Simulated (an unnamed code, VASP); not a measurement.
**GaP in two plane-wave programs**

Aim: how closely do two programs agree when they are given the same cell, functional and k mesh? The cell is taken from a series of runs on this material, whose earlier steps may have relaxed, scaled, displaced or heated it; both programs get it as it stands.

Calculated with the unnamed code; plane waves, with VASP 6.6.1 beside it; PBE.

## Step 1: The starting structure

It takes space group I-4m2 (No. 119, tetragonal). Conventional cell: a = 3.851 Å, b = 3.851 Å, c = 5.727 Å, α = 90.00°, β = 90.00°, γ = 90.00°. Nearest to P lie 4 Ga at 2.40 Å. Nearest to Ga lie 4 P at 2.40 Å. Farther neighbours are not listed.

Coordinates:

```
P Ga
1.0
     0.00000    2.72336    2.86339
     2.72336    0.00000    2.86339
     2.72336    2.72336    0.00000
P Ga
1 1
Direct
  0.75000 0.75000 0.75000
  0.00000 0.00000 0.00000
```

## Step 2: VASP: zone-centre phonons, PBE

Second derivatives magnify differences that forces hide, and they need a tight electronic threshold.

Lines of VASP's logs that name or quote its potential files are left out.

The input, INCAR:

```
SYSTEM = GaP
PREC = Accurate
ENCUT = 500
EDIFF = 1E-08
NELM = 120
ISMEAR = 0
SIGMA = 0.01
LREAL = .FALSE.
ALGO = Normal
GGA = PE
NBANDS = 15
LORBIT = 11
LWAVE = .FALSE.
LCHARG = .FALSE.
ISIF = 2
IBRION = 8
LEPSILON = .TRUE.
LASPH = .TRUE.
GGA_COMPAT = .FALSE.
EFERMI = MIDGAP
KPAR = 2
```

The input, POSCAR:

```
GaP
1.0
    0.0000000000      2.7233599547      2.8633903332
    2.7233599547      0.0000000000      2.8633903332
    2.7233599547      2.7233599547      0.0000000000
P Ga
1 1
Direct
    0.7500000000      0.7500000000      0.7500000000
    0.0000000000      0.0000000000      0.0000000000
```

The input, KPOINTS:

```
Automatic mesh
0
Gamma
12 12 12
0 0 0
```

Potentials, in the order of the species: P and Ga_d (PBE family, release 64).

Launch:

```sh
> mpirun -np 2 vasp_std
```

Numbers of over 12 decimals in the logs are rounded to 6 here.

Log:

```text
[banner, memory and clock lines left out]
running    2 mpi-ranks, on    1 nodes
 distrk:  each k-point on    1 cores,    2 groups
 distr:  one band on    1 cores,    1 groups

 POSCAR found type information on POSCAR P Ga
 POSCAR found :  2 types and       2 ions
 LDA part: xc-table for (Slater+PW92), standard interpolation
 POSCAR, INCAR and KPOINTS ok, starting setup
 FFT: planning ... GRIDC
 FFT: planning ... GRID_SOFT
 FFT: planning ... GRID
 WAVECAR not read
 entering main loop
       N       E                     dE             d eps       ncg     rms          rms(c)
DAV:   1     0.812517854363E+02    0.81252E+02   -0.89210E+03  5049   0.165E+03
DAV:   2    -0.293347770479E+01   -0.84185E+02   -0.80440E+02  5520   0.316E+02
DAV:   3    -0.925416635596E+01   -0.63207E+01   -0.62947E+01  6234   0.689E+01
DAV:   4    -0.936196811676E+01   -0.10780E+00   -0.10777E+00  6091   0.988E+00
DAV:   5    -0.936424300911E+01   -0.22749E-02   -0.22747E-02  6371   0.121E+00    0.403E+00
DAV:   6    -0.913030772419E+01    0.23394E+00   -0.40089E-01  7550   0.106E+01    0.263E+00
DAV:   7    -0.910698471031E+01    0.23323E-01   -0.90055E-02  6441   0.203E+00    0.108E+00
DAV:   8    -0.910729484336E+01   -0.31013E-03   -0.12881E-02  6074   0.143E+00    0.155E-01
DAV:   9    -0.910769350375E+01   -0.39866E-03   -0.13395E-03  6289   0.548E-01    0.873E-02
DAV:  10    -0.910776702941E+01   -0.73526E-04   -0.11253E-04  7490   0.106E-01    0.441E-02
DAV:  11    -0.910784177452E+01   -0.74745E-04   -0.10807E-04  5744   0.915E-02    0.573E-03
DAV:  12    -0.910784130172E+01    0.47280E-06   -0.34029E-06  6214   0.250E-02    0.239E-03
DAV:  13    -0.910784162446E+01   -0.32273E-06   -0.93629E-07  6172   0.843E-03    0.189E-03
DAV:  14    -0.910784165006E+01   -0.25601E-07   -0.39127E-08  6269   0.151E-03    0.147E-03
DAV:  15    -0.910784165276E+01   -0.27007E-08   -0.25671E-09  4699   0.421E-04
   1 F= -.91078417E+01 E0= -.91078417E+01  d E =0.000000E+00
 Linear response reoptimize wavefunctions to high precision
DAV:   1    -0.910784164596E+01    0.67985E-08   -0.21403E-09  5546   0.396E-04
DAV:   2    -0.910784164598E+01   -0.17280E-10   -0.21386E-10  3355   0.111E-04
 Linear response G [H, r] |phi>, progress :
  Direction:   1
       N       E                     dE             d eps       ncg     rms
RMM:   1    -0.390015429844E+02   -0.39002E+02    0.18084E+02  5691   0.225E+02
RMM:   2    -0.471551317717E+02   -0.81536E+01   -0.21592E+01 10223   0.337E+01
RMM:   3    -0.480605111411E+02   -0.90538E+00   -0.19923E+00 10205   0.822E+00
RMM:   4    -0.480887773664E+02   -0.28266E-01   -0.16750E-01 10653   0.226E+00
RMM:   5    -0.480858052605E+02    0.29721E-02    0.54821E-03 10710   0.603E-01
RMM:   6    -0.480881609777E+02   -0.23557E-02   -0.79759E-03 10887   0.201E-01
RMM:   7    -0.480873533190E+02    0.80766E-03    0.12078E-03 10894   0.730E-02
RMM:   8    -0.480875454461E+02   -0.19213E-03   -0.55524E-04 10979   0.295E-02
RMM:   9    -0.480874832791E+02    0.62167E-04    0.10014E-04 10883   0.128E-02
RMM:  10    -0.480874975083E+02   -0.14229E-04   -0.32518E-05 10831   0.605E-03
RMM:  11    -0.480874944871E+02    0.30212E-05   -0.37873E-06  9818   0.313E-03
RMM:  12    -0.480874950601E+02   -0.57304E-06   -0.92163E-06  8315   0.179E-03
RMM:  13    -0.480874951386E+02   -0.78468E-07   -0.97067E-06  6910   0.123E-03
RMM:  14    -0.480874949093E+02    0.22935E-06   -0.76698E-06  5811   0.963E-04
RMM:  15    -0.480874950135E+02   -0.10428E-06   -0.83081E-06  5277   0.849E-04
RMM:  16    -0.480874948848E+02    0.12871E-06   -0.72754E-06  4996   0.790E-04
RMM:  17    -0.480874950112E+02   -0.12634E-06   -0.84116E-06  4766   0.768E-04
RMM:  18    -0.480874946521E+02    0.35907E-06   -0.49590E-06  4557   0.750E-04
RMM:  19    -0.480874949050E+02   -0.25294E-06   -0.71629E-06  4354   0.746E-04
 Linear response G [H, r] |phi>, progress :
  Direction:   2
       N       E                     dE             d eps       ncg     rms
RMM:   1    -0.369973683703E+02   -0.36997E+02    0.18099E+02  5712   0.221E+02
RMM:   2    -0.429201465450E+02   -0.59228E+01   -0.18977E+01 10140   0.327E+01
RMM:   3    -0.439225192388E+02   -0.10024E+01   -0.18777E+00 10116   0.804E+00
RMM:   4    -0.439523302711E+02   -0.29811E-01   -0.16573E-01 10588   0.227E+00
RMM:   5    -0.439503306348E+02    0.19996E-02    0.43842E-03 10723   0.615E-01
RMM:   6    -0.439526718419E+02   -0.23412E-02   -0.78865E-03 10883   0.208E-01
RMM:   7    -0.439518982453E+02    0.77360E-03    0.10962E-03 10884   0.763E-02
RMM:   8    -0.439520848210E+02   -0.18658E-03   -0.55655E-04 11002   0.315E-02
RMM:   9    -0.439520237651E+02    0.61056E-04    0.99416E-05 10916   0.138E-02
RMM:  10    -0.439520370110E+02   -0.13246E-04   -0.21374E-05 10810   0.653E-03
RMM:  11    -0.439520348369E+02    0.21742E-05    0.32336E-06  9862   0.329E-03
RMM:  12    -0.439520353057E+02   -0.46882E-06   -0.15281E-06  8471   0.176E-03
[...]
RMM:   7    -0.126779975671E+01   -0.81631E-03   -0.28855E-05 28302   0.419E-02    0.343E-03
RMM:   8    -0.126816172641E+01   -0.36197E-03   -0.89156E-07 31500   0.145E-02    0.187E-03
RMM:   9    -0.126813283081E+01    0.28896E-04   -0.21145E-06 29307   0.563E-03    0.658E-04
RMM:  10    -0.126813808394E+01   -0.52531E-05   -0.94632E-07 30378   0.221E-03    0.315E-04
[...]
RMM:  11    -0.131212662771E+01    0.12606E-04    0.11837E-07 17465   0.106E-03    0.109E-04
RMM:  12    -0.131212586499E+01    0.76272E-06   -0.29043E-08 16666   0.388E-04    0.701E-05
RMM:  13    -0.131212494091E+01    0.92407E-06    0.24898E-08 10575   0.160E-04    0.123E-05
RMM:  14    -0.131212408394E+01    0.85697E-06    0.36298E-09  7427   0.820E-05    0.120E-05
RMM:  15    -0.131212372723E+01    0.35671E-06    0.38469E-09  5984   0.601E-05    0.151E-05
RMM:  16    -0.131212392437E+01   -0.19714E-06   -0.35348E-10  4646   0.456E-05    0.240E-06
 change of polarisation eV/A/(eV/A) component  3 :     0.883     0.173     2.423
 dielectric tensor                  component  3 :     3.760     0.738    11.321
 Linear response DOF=           4
 Linear response progress:
  Degree of freedom:   1/  4
       N       E                     dE             d eps       ncg     rms          rms(c)
RMM:   1    -0.509355920981E-01   -0.50936E-01    0.51180E-03 32942   0.167E+00
RMM:   2    -0.471700242654E-01    0.37656E-02   -0.55423E-03 26054   0.492E-01    0.112E-01
RMM:   3    -0.472558355218E-01   -0.85811E-04   -0.40654E-04 29018   0.155E-01    0.561E-02
RMM:   4    -0.475913290795E-01   -0.33549E-03   -0.58208E-05 28466   0.586E-02    0.110E-02
RMM:   5    -0.476270403405E-01   -0.35711E-04   -0.70147E-06 30274   0.206E-02    0.701E-03
RMM:   6    -0.476099847710E-01    0.17056E-04   -0.14960E-06 28408   0.790E-03    0.360E-03
RMM:   7    -0.476101903508E-01   -0.20558E-06   -0.26290E-07 29805   0.313E-03    0.581E-04
RMM:   8    -0.476080997811E-01    0.20906E-05   -0.31551E-08 29003   0.988E-04    0.170E-04
RMM:   9    -0.476074318977E-01    0.66788E-06   -0.50476E-09 29496   0.350E-04    0.422E-05
RMM:  10    -0.476075956263E-01   -0.16373E-06   -0.56371E-10 29008   0.120E-04    0.801E-06
RMM:  11    -0.476076554945E-01   -0.59868E-07   -0.59520E-10 29236   0.515E-05    0.667E-06
RMM:  12    -0.476076350509E-01    0.20444E-07    0.44774E-10 29782   0.224E-05    0.705E-07
RMM:  13    -0.476076362897E-01   -0.12389E-08   -0.30079E-10 26556   0.104E-05    0.101E-06
 first order change of Fermi-energy   0.73271E-04
 force on displaced ion       1 direction 1 :  -8.850   0.000  -0.000
 Born effective charge ion    1 direction 1 :  -2.192   0.000   0.000
 Linear response progress:
  Degree of freedom:   2/  4
       N       E                     dE             d eps       ncg     rms          rms(c)
RMM:   1    -0.513055374256E-01   -0.51306E-01    0.79984E-03 18926   0.172E+00
RMM:   2    -0.475631099862E-01    0.37424E-02   -0.56590E-03 15347   0.487E-01    0.118E-01
RMM:   3    -0.476939448083E-01   -0.13083E-03   -0.42409E-04 16834   0.155E-01    0.590E-02
RMM:   4    -0.480671113633E-01   -0.37317E-03   -0.65058E-05 16672   0.606E-02    0.115E-02
RMM:   5    -0.481017566658E-01   -0.34645E-04   -0.80892E-06 17707   0.218E-02    0.699E-03
RMM:   6    -0.480832295462E-01    0.18527E-04   -0.14409E-06 16484   0.790E-03    0.411E-03
RMM:   7    -0.480822693781E-01    0.96017E-06   -0.24868E-07 17206   0.308E-03    0.153E-04
RMM:   8    -0.480801172186E-01    0.21522E-05   -0.27082E-08 16972   0.936E-04    0.182E-04
RMM:   9    -0.480796983824E-01    0.41884E-06   -0.39721E-09 17121   0.317E-04    0.316E-05
RMM:  10    -0.480797948564E-01   -0.96474E-07   -0.37353E-10 17150   0.114E-04    0.636E-06
RMM:  11    -0.480798039823E-01   -0.91259E-08   -0.42011E-10 17359   0.437E-05    0.561E-06
 first order change of Fermi-energy  -0.14084E+01
 force on displaced ion       1 direction 3 :  -0.000  -0.000  -8.847
 Born effective charge ion    1 direction 3 :   0.000   0.000  -2.421
 Linear response progress:
  Degree of freedom:   3/  4
       N       E                     dE             d eps       ncg     rms          rms(c)
RMM:   1    -0.163832988571E+00   -0.16383E+00    0.86008E-02 17996   0.809E+00
RMM:   2    -0.162669551830E+00    0.11634E-02   -0.26342E-02 27729   0.140E+00    0.498E-02
RMM:   3    -0.162918867394E+00   -0.24932E-03   -0.37209E-03 29046   0.421E-01    0.366E-02
RMM:   4    -0.162721040610E+00    0.19783E-03   -0.14969E-03 30467   0.178E-01    0.139E-02
RMM:   5    -0.162696309671E+00    0.24731E-04   -0.45927E-05 30628   0.460E-02    0.527E-03
RMM:   6    -0.162703919981E+00   -0.76103E-05   -0.58753E-06 29655   0.173E-02    0.800E-04
RMM:   7    -0.162708837642E+00   -0.49177E-05   -0.17134E-06 30191   0.708E-03    0.176E-04
RMM:   8    -0.162709336445E+00   -0.49880E-06   -0.27942E-07 30535   0.296E-03    0.732E-05
RMM:   9    -0.162709654238E+00   -0.31779E-06   -0.22872E-07 29614   0.122E-03    0.203E-05
RMM:  10    -0.162709543516E+00    0.11072E-06   -0.42175E-08 30873   0.563E-04    0.105E-05
RMM:  11    -0.162709600685E+00   -0.57170E-07   -0.20179E-08 29471   0.251E-04    0.434E-06
RMM:  12    -0.162709582165E+00    0.18520E-07   -0.16741E-08 30949   0.122E-04    0.302E-06
RMM:  13    -0.162709580973E+00    0.11922E-08   -0.26005E-09 30882   0.594E-05    0.271E-06
 first order change of Fermi-energy  -0.20432E-04
 force on displaced ion       2 direction 1 :  -8.862  -0.000   0.000
 Born effective charge ion    2 direction 1 :   2.177   0.000   0.000
 Linear response progress:
  Degree of freedom:   4/  4
       N       E                     dE             d eps       ncg     rms          rms(c)
RMM:   1    -0.164482292627E+00   -0.16448E+00    0.53821E-02 10588   0.783E+00
RMM:   2    -0.163145818448E+00    0.13365E-02   -0.26277E-02 16025   0.135E+00    0.512E-02
RMM:   3    -0.163282638331E+00   -0.13682E-03   -0.34496E-03 16914   0.406E-01    0.396E-02
RMM:   4    -0.163079711950E+00    0.20293E-03   -0.10606E-03 17597   0.162E-01    0.135E-02
RMM:   5    -0.163073397146E+00    0.63148E-05   -0.48594E-05 17868   0.432E-02    0.494E-03
RMM:   6    -0.163080548164E+00   -0.71510E-05   -0.50682E-06 17084   0.160E-02    0.811E-04
RMM:   7    -0.163085544262E+00   -0.49961E-05   -0.21408E-06 17620   0.665E-03    0.194E-04
RMM:   8    -0.163085577183E+00   -0.32921E-07   -0.65927E-07 17374   0.273E-03    0.617E-05
RMM:   9    -0.163085226808E+00    0.35037E-06   -0.23512E-07 17599   0.115E-03    0.217E-05
RMM:  10    -0.163085305185E+00   -0.78377E-07   -0.11045E-07 17439   0.515E-04    0.882E-06
RMM:  11    -0.163085313901E+00   -0.87156E-08   -0.11430E-08 17716   0.239E-04    0.381E-06
 first order change of Fermi-energy   0.14092E+01
 force on displaced ion       2 direction 3 :   0.000   0.000  -8.861
 Born effective charge ion    2 direction 3 :   0.000   0.000   2.409
 Born effective charges drift removed
 Linear response finished
```

Parts of OUTCAR (step 2):

```text
ion  position               nearest neighbor table
   1  0.750  0.750  0.750-   2 2.40   2 2.40   2 2.40   2 2.40
   2  0.000  0.000  0.000-   1 2.40   1 2.40   1 2.40   1 2.40

  LATTYP: Found a body centered tetragonal cell.
 ALAT       =     3.8514125832
 C/A-ratio  =     1.4869299362

 Subroutine GETGRP returns: Found  8 space group operations
 (whereof  8 operations were pure point group operations)

The static configuration has the point symmetry D_2d.

 Found    163 irreducible k-points:

   k-points           NKPTS =    163   k-points in BZ     NKDIM =    163   number of bands    NBANDS=     15

   dimension x,y,z NGX =    30 NGY =   30 NGZ =   28
   dimension x,y,z NGXF=    60 NGYF=   60 NGZF=   56

   ENCUT  =  500.0 eV  36.75 Ry    6.06 a.u.   7.20  7.20  7.02*2*pi/ulx,y,z

   NELECT =      18.0000    total number of electrons

 k-points in reciprocal lattice and weights: Automatic mesh
   0.00000000  0.00000000  0.00000000       0.001
   0.08333333 -0.00000000  0.00000000       0.005
   0.16666667  0.00000000  0.00000000       0.005
   0.25000000  0.00000000  0.00000000       0.005
   0.33333333  0.00000000  0.00000000       0.005
   0.41666667  0.00000000  0.00000000       0.005
   0.50000000  0.00000000  0.00000000       0.002
   0.08333333  0.08333333  0.00000000       0.001
   0.16666667  0.08333333  0.00000000       0.005
[...]
-0.33333333  0.16666667  0.50000000       0.002
  -0.25000000  0.25000000  0.50000000       0.001

 average (electrostatic) potential at core
       1 -83.8535       2 -65.8184

  Total       -0.0071484     -0.0071484     -1.0516158      0.0000000      0.0000000     -0.0000000
  in kB       -0.2696503     -0.2696503    -39.6686157      0.0000000      0.0000000     -0.0000000
  external PRESSURE =     -13.4026388 kB  Pullay stress =       0.0000000 kB

  energy-cutoff  :      500.00
  volume of cell :       42.47
      direct lattice vectors                 reciprocal lattice vectors
     0.000000000  2.723359955  2.863390333    -0.183596737  0.183596737  0.174618177
     2.723359955  0.000000000  2.863390333     0.183596737 -0.183596737  0.174618177
     2.723359955  2.723359955  0.000000000     0.183596737  0.183596737 -0.174618177

 POSITION                                       TOTAL-FORCE (eV/Angst)
 -----------------------------------------------------------------------------------
      4.08504      4.08504      4.29509         0.000000      0.000000     -0.000000
      0.00000      0.00000      0.00000        -0.000000     -0.000000      0.000000
 -----------------------------------------------------------------------------------
    total drift:                               -0.000003     -0.000003     -0.000007

 MACROSCOPIC STATIC DIELECTRIC TENSOR (including local field effects in DFT)
 ------------------------------------------------------
          10.966136     0.000000     0.000000
          -0.000000    10.966136    -0.000000
          -0.000000    -0.000000    11.321313
 ------------------------------------------------------

 PIEZOELECTRIC TENSOR (including local field effects)  for field in x, y, z        (C/m^2)
          XX          YY          ZZ          XY          YZ          ZX
  --------------------------------------------------------------------------------
  x     0.00000     0.00000     0.00000     0.00000     0.84706     0.00000
  y     0.00000     0.00000     0.00000     0.00000     0.00000     0.84707
  z     0.00000     0.00000     0.00000     0.77287     0.00000     0.00000

 BORN EFFECTIVE CHARGES (including local field effects) (in |e|, cummulative output)
 ---------------------------------------------------------------------------------
 ion    1
    1    -2.18612     0.00000     0.00000
    2     0.00000    -2.18612     0.00000
    3     0.00000     0.00000    -2.41526
 ion    2
    1     2.18612     0.00000     0.00000
    2     0.00000     2.18612     0.00000
    3     0.00000     0.00000     2.41526

 Eigenvectors and eigenvalues of the dynamical matrix
 ----------------------------------------------------

   1 f  =   10.044663 THz    63.112476 2PiTHz  335.053877 cm-1    41.541368 meV
             X         Y         Z           dx          dy          dz
      4.085040  4.085040  4.295085     0.831934   -0.000000   -0.000000
      0.000000  0.000000  0.000000    -0.554875    0.000000   -0.000000

   2 f  =   10.044663 THz    63.112476 2PiTHz  335.053877 cm-1    41.541368 meV
             X         Y         Z           dx          dy          dz
      4.085040  4.085040  4.295085    -0.000000   -0.831934    0.000000
      0.000000  0.000000  0.000000     0.000000    0.554875   -0.000000

   3 f  =   10.043208 THz    63.103340 2PiTHz  335.005373 cm-1    41.535354 meV
             X         Y         Z           dx          dy          dz
      4.085040  4.085040  4.295085     0.000000    0.000000    0.831900
      0.000000  0.000000  0.000000    -0.000000   -0.000000   -0.554926

   4 f/i=    0.003158 THz     0.019844 2PiTHz    0.105347 cm-1     0.013061 meV
             X         Y         Z           dx          dy          dz
      4.085040  4.085040  4.295085     0.178788    0.525282    0.000000
      0.000000  0.000000  0.000000     0.268060    0.787564    0.000000

   5 f/i=    0.003158 THz     0.019844 2PiTHz    0.105347 cm-1     0.013061 meV
             X         Y         Z           dx          dy          dz
      4.085040  4.085040  4.295085     0.525282   -0.178788   -0.000000
      0.000000  0.000000  0.000000     0.787564   -0.268060   -0.000000

   6 f/i=    0.003768 THz     0.023678 2PiTHz    0.125702 cm-1     0.015585 meV
             X         Y         Z           dx          dy          dz
      4.085040  4.085040  4.295085    -0.000000    0.000000   -0.554926
      0.000000  0.000000  0.000000     0.000000    0.000000   -0.831900

 MACROSCOPIC STATIC DIELECTRIC TENSOR IONIC CONTRIBUTION
 ------------------------------------------------------
           2.299085     0.000000    -0.000000
           0.000000     2.299085     0.000000
          -0.000000     0.000000     2.806961
 ------------------------------------------------------

 ELASTIC MODULI CONTR FROM IONIC RELAXATION (kBar)
 Direction    XX          YY          ZZ          XY          YZ          ZX
 --------------------------------------------------------------------------------
 XX           0.0000      0.0000      0.0000      0.0000      0.0000      0.0000
 YY           0.0000      0.0000      0.0000      0.0000      0.0000      0.0000
 ZZ           0.0000      0.0000      0.0000      0.0000      0.0000      0.0000
 XY           0.0000      0.0000      0.0000   -133.4906      0.0000     -0.0000
 YZ           0.0000      0.0000      0.0000      0.0000   -140.5477     -0.0000
 ZX           0.0000      0.0000      0.0000     -0.0000     -0.0000   -124.1473
 --------------------------------------------------------------------------------

 PIEZOELECTRIC TENSOR IONIC CONTR  for field in x, y, z        (C/m^2)
          XX          YY          ZZ          XY          YZ          ZX
  --------------------------------------------------------------------------------
  x     0.00000     0.00000     0.00000     0.00000    -0.53489    -0.00000
  y     0.00000     0.00000     0.00000    -0.00000    -0.00000    -0.50271
  z     0.00000     0.00000     0.00000    -0.57599     0.00000    -0.00000
```

The dielectric response converges more slowly with the mesh than energies do, so tensor and charges may still move on a finer one.

(Continued in part 2 of 2.)

[Lines on the potential files, build, host, timing and source positions are cut from VASP's logs without a mark.]

[Logs are printed without paths, hosts, clocks, repeated set-up lines and the standing remarks that a program may print on its own settings, such as how far it seeks lower states.]

[Hosts, paths, dates, database ids (printed as entryN), source tags and the programs' standing remarks are cut or masked in the printed files.]

[VASP runs that did not converge can be left out without a line of their own.]
